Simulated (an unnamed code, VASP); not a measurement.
**BN: VASP beside the unnamed code**

One calculation is typed for both programs; each brings its own data sets. How far apart do they land? The cell is taken from a series of runs on this material, whose earlier steps may have relaxed, scaled, displaced or heated it; both programs get it as it stands.

Method: plane waves, with VASP 6.6.1 beside it; LDA, in the unnamed code.

## Step 1: The starting structure

Symmetry: R3m, No. 160, trigonal system. Conventional cell: a = 2.489 Å, b = 2.489 Å, c = 9.678 Å, α = 90.00°, β = 90.00°, γ = 120.00°. B has 3 N at 1.44 Å nearest. N has 3 B at 1.44 Å nearest. Farther neighbours and most contacts between anions are not listed.

Coordinates:

```
B N
1.0
     1.24442    0.71846    3.22605
    -1.24442    0.71846    3.22605
     0.00000   -1.43693    3.22605
B N
1 1
Direct
  0.00026 0.00026 0.00026
  0.66731 0.66731 0.66731
```

## Step 2: VASP: relaxation of cell and atoms, LDA

The relaxed volume is the usual yardstick between codes: in a stiff, nearly cubic crystal its relative difference is about their pressure difference at one cell divided by the bulk modulus.

Lines of VASP's logs that name or quote its potential files are left out.

INCAR reads:

```
SYSTEM = BN
PREC = Accurate
ENCUT = 600
EDIFF = 1E-07
NELM = 120
ISMEAR = 0
SIGMA = 0.01
LREAL = .FALSE.
ALGO = Normal
GGA = CA
NBANDS = 10
LORBIT = 11
LWAVE = .FALSE.
LCHARG = .FALSE.
ISIF = 3
IBRION = 2
NSW = 80
EDIFFG = -0.005
LASPH = .TRUE.
GGA_COMPAT = .FALSE.
NELMIN = 4
EFERMI = MIDGAP
KPAR = 2
```

POSCAR reads:

```
BN
1.0
    1.2444150000      0.7184630000      3.2260510000
   -1.2444150000      0.7184630000      3.2260510000
    0.0000000000     -1.4369260000      3.2260510000
B N
1 1
Direct
    0.0002616202      0.0002616202      0.0002616202
    0.6673053216      0.6673053216      0.6673053216
```

KPOINTS reads:

```
Automatic mesh
0
Gamma
12 12 12
0 0 0
```

PAW data sets: B and N (LDA family, release 64).

Started as:

```sh
mpirun -np 2 vasp_std
```

Numbers of over 12 decimals in the logs are rounded to 6 here.

The log of the run:

```text
[banner, memory and clock lines left out]
running    2 mpi-ranks, on    1 nodes
 distrk:  each k-point on    1 cores,    2 groups
 distr:  one band on    1 cores,    1 groups

 POSCAR found type information on POSCAR B N
 POSCAR found :  2 types and       2 ions
 LDA part: xc-table for (Slater(with rela. corr.)+CA(PZ))
 , standard interpolation
 POSCAR, INCAR and KPOINTS ok, starting setup
 FFT: planning ... GRIDC
 FFT: planning ... GRID_SOFT
 FFT: planning ... GRID
 WAVECAR not read
 entering main loop
       N       E                     dE             d eps       ncg     rms          rms(c)
DAV:   1     0.137246746933E+02    0.13725E+02   -0.50815E+03  3868   0.838E+02
DAV:   2    -0.205717101626E+02   -0.34296E+02   -0.33017E+02  4596   0.165E+02
DAV:   3    -0.213173368977E+02   -0.74563E+00   -0.74417E+00  4658   0.225E+01
DAV:   4    -0.213191389327E+02   -0.18020E-02   -0.18019E-02  4304   0.131E+00
DAV:   5    -0.213191451850E+02   -0.62523E-05   -0.62523E-05  4424   0.679E-02    0.788E+00
DAV:   6    -0.195488734059E+02    0.17703E+01   -0.60678E+00  4050   0.145E+01    0.351E+00
DAV:   7    -0.193516924643E+02    0.19718E+00   -0.21512E-01  4310   0.357E+00    0.207E+00
DAV:   8    -0.192944590900E+02    0.57233E-01   -0.14629E-01  4284   0.245E+00    0.234E-01
DAV:   9    -0.192940402173E+02    0.41887E-03   -0.24384E-03  4128   0.445E-01    0.130E-01
DAV:  10    -0.192940184176E+02    0.21800E-04   -0.15903E-04  4286   0.122E-01    0.219E-02
DAV:  11    -0.192940208841E+02   -0.24665E-05   -0.56617E-06  4314   0.174E-02    0.134E-02
DAV:  12    -0.192940206475E+02    0.23659E-06   -0.18916E-06  4180   0.920E-03    0.424E-04
DAV:  13    -0.192940206523E+02   -0.48410E-08   -0.37739E-08  2240   0.197E-03
   1 F= -.19294021E+02 E0= -.19294021E+02  d E =-.192940E+02
[...]
2 F= -.19293980E+02 E0= -.19293980E+02  d E =0.409082E-04
[...]
3 F= -.19294047E+02 E0= -.19294047E+02  d E =-.261517E-04
[...]
4 F= -.19294063E+02 E0= -.19294063E+02  d E =-.158899E-04
[...]
5 F= -.19294103E+02 E0= -.19294103E+02  d E =-.561848E-04
 curvature:  -2.79 expect dE=-0.270E-04 dE for cont linesearch -0.228E-04
 ZBRENT: increasing intervall
 opt :   8.7709  next Energy=   -19.294152 (dE=-0.105E-03)
 bond charge predicted
       N       E                     dE             d eps       ncg     rms          rms(c)
DAV:   1    -0.192954858164E+02   -0.13828E-02   -0.43264E-02  3938   0.156E+00    0.182E-01
DAV:   2    -0.192943980190E+02    0.10878E-02   -0.29143E-03  4060   0.330E-01    0.683E-02
DAV:   3    -0.192941907867E+02    0.20723E-03   -0.29776E-04  4254   0.122E-01    0.279E-02
DAV:   4    -0.192941499552E+02    0.40831E-04   -0.82736E-05  4326   0.592E-02    0.742E-03
DAV:   5    -0.192941494384E+02    0.51679E-06   -0.22744E-06  4340   0.115E-02    0.305E-03
DAV:   6    -0.192941493712E+02    0.67257E-07   -0.26585E-07  4066   0.376E-03
   6 F= -.19294149E+02 E0= -.19294149E+02  d E =-.102567E-03
 curvature:  -6.04 expect dE=-0.122E-04 dE for cont linesearch -0.586E-05
 trial: gam=-0.15548 g(F)=  0.594E-06 g(S)=  0.142E-05 ort = 0.457E-05 (trialstep = 0.246E+01)
 search vector abs. value=  0.111E-05
 reached required accuracy - stopping structural energy minimisation
```

Parts of OUTCAR (step 2):

```text
ion  position               nearest neighbor table
   1  0.000  0.000  0.000-   2 1.44   2 1.44   2 1.44
   2  0.667  0.667  0.667-   1 1.44   1 1.44   1 1.44

  LATTYP: Found a trigonal (rhomboedric) cell.
 ALAT       =     3.5315949413
 COS(alpha) =     0.7516759982

 Subroutine GETGRP returns: Found  6 space group operations
 (whereof  6 operations were pure point group operations)

The static configuration has the point symmetry C_3v.

 Found    189 irreducible k-points:

   k-points           NKPTS =    189   k-points in BZ     NKDIM =    189   number of bands    NBANDS=     10

   dimension x,y,z NGX =    28 NGY =   28 NGZ =   28
   dimension x,y,z NGXF=    56 NGYF=   56 NGZF=   56

   ENCUT  =  600.0 eV  44.10 Ry    6.64 a.u.   7.05  7.05  7.05*2*pi/ulx,y,z

   NELECT =       8.0000    total number of electrons

 k-points in reciprocal lattice and weights: Automatic mesh
   0.00000000  0.00000000  0.00000000       0.001
   0.08333333  0.00000000  0.00000000       0.003
   0.16666667  0.00000000 -0.00000000       0.003
   0.25000000  0.00000000  0.00000000       0.003
   0.33333333 -0.00000000 -0.00000000       0.003
   0.41666667  0.00000000  0.00000000       0.003
   0.50000000  0.00000000  0.00000000       0.002
   0.08333333  0.08333333  0.00000000       0.003
   0.16666667  0.08333333  0.00000000       0.007
[...]
-0.41666667  0.50000000  0.41666667       0.003
   0.50000000  0.50000000  0.50000000       0.001

 average (electrostatic) potential at core
       1 -33.7676       2 -64.3757

 E-fermi :   4.5011

 k-point     1 :       0.0000    0.0000    0.0000
  band No.  band energies     occupation
      1     -15.2204      2.00000
      2      -1.4838      2.00000
      3       1.2266      2.00000
      4       1.2266      2.00000
      5       7.6972      0.00000
      6      14.2012      0.00000
      7      14.2012      0.00000
      8      15.7245      0.00000
      9      17.8233      0.00000
    ...

 k-point     2 :       0.0833    0.0000    0.0000
  band No.  band energies     occupation
      1     -15.0792      2.00000
      2      -1.3422      2.00000
      3       0.6642      2.00000
      4       0.9657      2.00000
      5       7.9836      0.00000
      6      14.1324      0.00000
      7      14.7999      0.00000
      8      15.2458      0.00000
      9      18.2469      0.00000
    ...

 k-point     3 :       0.1667    0.0000   -0.0000
  band No.  band energies     occupation
      1     -14.6631      2.00000
      2      -0.9507      2.00000
      3      -0.7239      2.00000
      4       0.3309      2.00000
      5       8.7345      0.00000
      6      13.8351      0.00000
      7      14.1544      0.00000
      8      16.4259      0.00000
      9      19.2398      0.00000
    ...

  Total       -0.0028444     -0.0028444     -0.0065300     -0.0000000     -0.0000000      0.0000000
  in kB       -0.2648454     -0.2648451     -0.6080230     -0.0000000     -0.0000000      0.0000000
  external PRESSURE =      -0.3792378 kB  Pullay stress =       0.0000000 kB

  energy-cutoff  :      600.00
  volume of cell :       17.21
      direct lattice vectors                 reciprocal lattice vectors
     1.244943822  0.718768315  3.204894556     0.401624548  0.231878149  0.104007582
    -1.244943822  0.718768315  3.204894556    -0.401624548  0.231878149  0.104007582
    -0.000000000 -1.437536631  3.204894556     0.000000000 -0.463756298  0.104007582

 POSITION                                       TOTAL-FORCE (eV/Angst)
 -----------------------------------------------------------------------------------
     -0.00000      0.00000      0.00224        -0.000000      0.000000      0.002480
     -0.00000      0.00000      6.41621         0.000000     -0.000000     -0.002480
 -----------------------------------------------------------------------------------
    total drift:                                0.000000     -0.000026     -0.000020

  FREE ENERGIE OF THE ION-ELECTRON SYSTEM (eV)
  ---------------------------------------------------
  free  energy   TOTEN  =       -19.2941493712 eV

  energy  without entropy=      -19.2941493712  energy(sigma->0) =      -19.29414937

 reached required accuracy - stopping structural energy minimisation

 total charge
# of ion       s       p       d       tot
------------------------------------------
    1        0.747   1.462   0.000   2.209
    2        1.214   2.777   0.000   3.991
--------------------------------------------------
tot          1.961   4.239   0.000   6.200

[... 3 further parts left out ...]
```

The run keeps the 6 symmetry operations of its start, so it cannot find a distortion of lower symmetry.

## Step 3: unnamed code: relaxation of cell and atoms, LDA

Unnamed-code runs on norm-conserving files, of PseudoDojo where its log says so.

The same cell, functional (in two slightly different forms) and mesh now go to the unnamed code, which takes its cutoff from its data sets.

input.yaml reads:

```yaml
crystal:
  lattice:
    - [1.2444146746, 0.718462988, 3.2260509342]
    - [-1.2444146746, 0.718462988, 3.2260509342]
    - [0.0, -1.4369264542, 3.2260508277]
  atoms:
    - { symbol: B, position: [0.0002616261, 0.0002616261, 0.0002616261] }
    - { symbol: "N", position: [0.6673053739, 0.6673053739, 0.6673053739] }
kpoints:
  mp_grid: { grid: [12, 12, 12] }
hamiltonian:
  xc: lda
  pseudopotentials: { kind: nc }
scf:
  occupations: { method: fixed }
output:
  forces: true
  stress: true
  eigenvalues: true
relax:
  adjacent_minimum: "off"
  f_tol: 0.001
  max_steps: 60
  cell: { stress_tol: 0.01 }
```

Started as:

```sh
dft run input.yaml --threads 4 --pin off --max-ram 9216MiB --backend cpu --events-out ev --progress --plain --runs-dir out
```

The log of the run:

```text
basis.fft_grid_basis auto: the FFT boxes are laid along the combinations [[1, 0, -1], [0, 1, -1], [0, 0, 1]] of the cell's own vectors, 2.489, 2.489 and 3.532 Å long. The dense box has 30×30×40 points. Along the cell's own vectors, as sized, it would have 40×40×40, 1.78 times as many. Of the 6 symmetry operations that the crystal satisfies within crystal.symmetry.tolerance (time reversal apart; of a slab, those that  [...]
Engine: dft, x86_64-unknown-linux-gnu
Pseudopotentials: kind: nc
Pseudopotential: B, nc, valence charge 3, recommended cutoff 1034.032677 eV (normal), B.nc.paw (PseudoDojo's, or run here from an input of PseudoDojo's: the run reads no file of this project's for it)
Pseudopotential: N, nc, valence charge 5, recommended cutoff 1142.878222 eV (normal), N.nc.paw (PseudoDojo's, or run here from an input of PseudoDojo's: the run reads no file of this project's for it)
Functional definition: SPW92
  exchange = slater_x
  correlation = pw_c
Crystal: 2 atoms, lattice volume = 17.306 Å³
Basis set: ecut = 1142.878222 eV, 1505 PW (Γ), FFT grids on a1−a3, a2−a3, a3
Bands: 8, of which v1, the nominal top of the filled ones, is band 4 counted from 1 (3 counted from 0)
Symmetry: 6 space group operations
Space group: R3m (ITA 160), of the structure as read, at distance tolerance 2.6e-5 Å
k-points: 189 of 1728 (time reversal used)
Non-local potential: B, projectors of the file, l = 0: 2, l = 1: 2
Non-local potential: N, projectors of the file, l = 0: 2, l = 1: 2
Initial density: superposition of atomic densities (chi_scale 0.1, normalization cell, long waves kept (reshape's long-wave potential 0.01 eV rms))
Initial wavefunctions: pseudopotential atomic-orbital guess
Functional: x = slater, c = lda
SCF iter   1: F=—  HF=-366.757098 eV  |F-HF|=—  |Δ(HF+E_count)|=         —  Δρ=1.58e-1  dr2=4.10e0  ethr=3.10e-3  ⟨swp⟩=6.1  Hψ=11009  notcnv=0  defer=366
preconditioner: auto → none  [insulator: Δε(μ)=5.644 eV  Ē_g=19.982 eV  n_scr=2 (ndim 8)  ℏωp=25.2 eV  f_vac=0.000  ε∞_Penn≈2.6]
SCF iter   2: F=—  HF=-365.374336 eV  |F-HF|=—  |Δ(HF+E_count)|=    1.38e0  Δρ=7.00e-2  dr2=4.67e-1  ethr=3.10e-3  ⟨swp⟩=3.0  Hψ=4787  notcnv=0  defer=368
SCF iter   3: F=—  HF=-365.231615 eV  |F-HF|=—  |Δ(HF+E_count)|=   1.43e-1  Δρ=2.23e-2  dr2=5.15e-2  ethr=3.10e-3  ⟨swp⟩=3.1  Hψ=3324  notcnv=0  defer=365
SCF iter   4: F=—  HF=-365.216616 eV  |F-HF|=—  |Δ(HF+E_count)|=   1.50e-2  Δρ=8.14e-3  dr2=6.32e-3  ethr=6.43e-4  ⟨swp⟩=1.8  Hψ=2454  notcnv=0  defer=371
SCF iter   5: F=—  HF=-365.214854 eV  |F-HF|=—  |Δ(HF+E_count)|=   1.76e-3  Δρ=1.13e-3  dr2=1.34e-4  ethr=7.89e-5  ⟨swp⟩=3.4  Hψ=2751  notcnv=0  defer=371
SCF iter   6: F=—  HF=-365.214820 eV  |F-HF|=—  |Δ(HF+E_count)|=   3.39e-5  Δρ=1.25e-4  dr2=1.65e-6  ethr=1.68e-6  ⟨swp⟩=2.2  Hψ=2207  notcnv=0  defer=367
SCF iter   7: F=—  HF=-365.214821 eV  |F-HF|=—  |Δ(HF+E_count)|=   2.12e-7  Δρ=6.99e-6  dr2=2.93e-9  ethr=1.25e-9  ⟨swp⟩=9.0  Hψ=9940  notcnv=0
SCF iter   8: F=-365.214821 eV  HF=-365.214821 eV  |F-HF|=2.94e-11  |Δ(HF+E_count)|=  3.28e-10  Δρ=9.10e-7  dr2=5.63e-11  ethr=3.66e-11  ⟨swp⟩=2.2  Hψ=4825  notcnv=0
SCF 1 converged in 8 iterations: F = -365.214821 eV  dr2 = 5.63e-11
relax step   1: F+E_penalty+E_count = -365.21482053 eV  Δ(F+E_penalty+E_count) = +0.000e0 eV  max|allowed force component| = 2.288e-4 eV/Å  Δτ_max = 0.0000 Å  P = -0.019 GPa  Ω = 17.306 Å³  (8 SCF iters, dr2 threshold 1.00e-7 eV, accepted)
[...]
relax step   2: F+E_penalty+E_count = -365.21482155 eV  Δ(F+E_penalty+E_count) = -1.021e-6 eV  max|allowed force component| = 1.916e-4 eV/Å  Δτ_max = 0.0000 Å  P = -0.008 GPa  Ω = 17.300 Å³  energy of the carried Pulay correction = +5.640e-7 eV  (4 SCF iters, dr2 threshold 8.94e-10 eV, accepted)
[...]
relax step   3: F+E_penalty+E_count = -365.21482229 eV  Δ(F+E_penalty+E_count) = -7.433e-7 eV  max|allowed force component| = 6.433e-5 eV/Å  Δτ_max = 0.0000 Å  P = +0.001 GPa  Ω = 17.295 Å³  energy of the carried Pulay correction = +1.145e-6 eV  (6 SCF iters, accepted)
[...]
relax step   4: F+E_penalty+E_count = -365.21482100 eV  Δ(F+E_penalty+E_count) = +1.292e-6 eV  max|allowed force component| = 6.516e-5 eV/Å  Δτ_max = 0.0000 Å  P = +0.001 GPa  Ω = 17.295 Å³  stress off target by 1.55e-3 GPa  SCF on the basis re-selected at this cell (its energy is not comparable with the rows above)  (3 SCF iters)
basis re-selected at this cell: Δ(F+E_penalty+E_count) = +1.292e-6 eV, ΔP = -0.000 GPa vs the last step (what re-selecting the basis moved, of the pressure what is left beyond the Pulay correction that the steps carried, after the strain that the cell walked since its last selection, with what the two solves' SCF thresholds leave and, on support functions, any second-order correction that the steps lacked; it is no m [...]
SCF converged after 3 iterations
Free energy (F): -365.214821 eV
Harris-Foulkes:  -365.214821 eV  (|F-HF|=5.68e-13)
Internal energy: -365.214821 eV  (E = F + TS)
E sigma→0 (E₀):  -365.214821 eV
Fermi energy:    4.846722 eV
--- Per-component energies (eV) ---
  E_band       = -17.933314
  E_kinetic    = 256.909953
  E_local      = -319.596579  (includes V_loc(G=0)·N_el)
  E_nonlocal   = -32.035529
  E_hartree    = 105.243574
  E_xc         = -117.462923
  E_vxc        = -133.698305  (∫ρ·V_xc dr)
  E_ewald      = -258.273317
  E_smearing   = -0.000000  (= −TS)
  E_closure    = -0.000000  (closes the sum)
  Σ components = -365.214821   (vs F -365.214821, Δ=0.00e0)
--- Forces (eV/Å), atoms counted from 1 ---
  atom   1  B      0.00000000    -0.00000000     0.00006516
  atom   2  N      0.00000000     0.00000000    -0.00006517
  max |Σ_I F_I| component: 3.48e-9 eV/Å
--- Stress (GPa, compression-positive) ---
        0.001551       0.000000      -0.000000
        0.000000       0.001551       0.000000
       -0.000000       0.000000      -0.000682
  P = ⅓ Tr σ = 0.0008 GPa (0.008 kbar)
--- Band table (eV; the first three rows and the last of 189) ---
  k-point 0: bands = ["-12.8566", "0.8227", "3.5752", "3.5752", "10.0457", "16.6711", "16.6711", "18.0572"]
  k-point 1: bands = ["-12.7154", "0.9662", "3.0134", "3.3130", "10.3305", "16.6012", "17.2701", "17.5872"]
  k-point 2: bands = ["-12.2992", "1.3691", "1.6199", "2.6747", "11.0795", "16.2270", "16.5865", "18.8955"]
  k-point 188: bands = ["-12.4704", "-1.6714", "3.5486", "3.5486", "15.2507", "16.5698", "16.5698", "17.7398"]
--- Relaxed structure (3 steps of the walk, 3 accepted, 1 SCFs on fresh bases) ---
  F+E_penalty+E_count = -365.21482100 eV   max|allowed force component| = 6.516e-5 eV/Å   (the final SCF, on the basis selected at the relaxed cell)
  cell:  # Å, volume = 17.2949 Å³
    - [1.244393, 0.718450, 3.224132]
    - [-1.244393, 0.718450, 3.224132]
    - [0, -1.436901, 3.224132]
  atoms:
    - { symbol: B, position: [0.000260916, 0.000260916, 0.000260916] }
    - { symbol: N, position: [0.667306, 0.667306, 0.667306] }
```

The job ended after 19 s (4 threads of AMD EPYC (Zen 3), shared host; peak memory 0.46 GiB).

Reading the cycles: dr2 is the Hartree energy of the density residual (eV), the measure of convergence; HF is the Harris–Foulkes estimate of the energy, which meets the free energy F at convergence.

## Step 4: Side by side

Known differences besides the potentials themselves: the two LDA forms differ slightly; fixed occupations in the unnamed code, narrow Gaussian smearing in VASP; the cutoff is 1142.88 eV in the unnamed code and 600 eV in VASP; VASP's log shows a relativistic correction to its local exchange, the unnamed code's none; the unnamed code adds a Pulay correction to the stress that steers its cell, VASP none. Total energies have different zeros and are not compared.

Compared:

```tsv
quantity	unnamed code	VASP	difference
volume (Å³)	17.29	17.21	+0.51 %
edge a after relaxation, in the typed setting (Å)	3.530	3.513	+0.49 %
```

(Continued in part 2 of 2.)

[Lines on the potential files, build, host, timing and source positions are cut from VASP's logs without a mark.]

[Logs are printed without paths, hosts, clocks, repeated set-up lines and the standing remarks that a program may print on its own settings, such as how far it seeks lower states.]

[Hosts, paths, dates, database ids (printed as entryN), source tags and the programs' standing remarks are cut or masked in the printed files.]

[VASP runs that did not converge can be left out without a line of their own.]
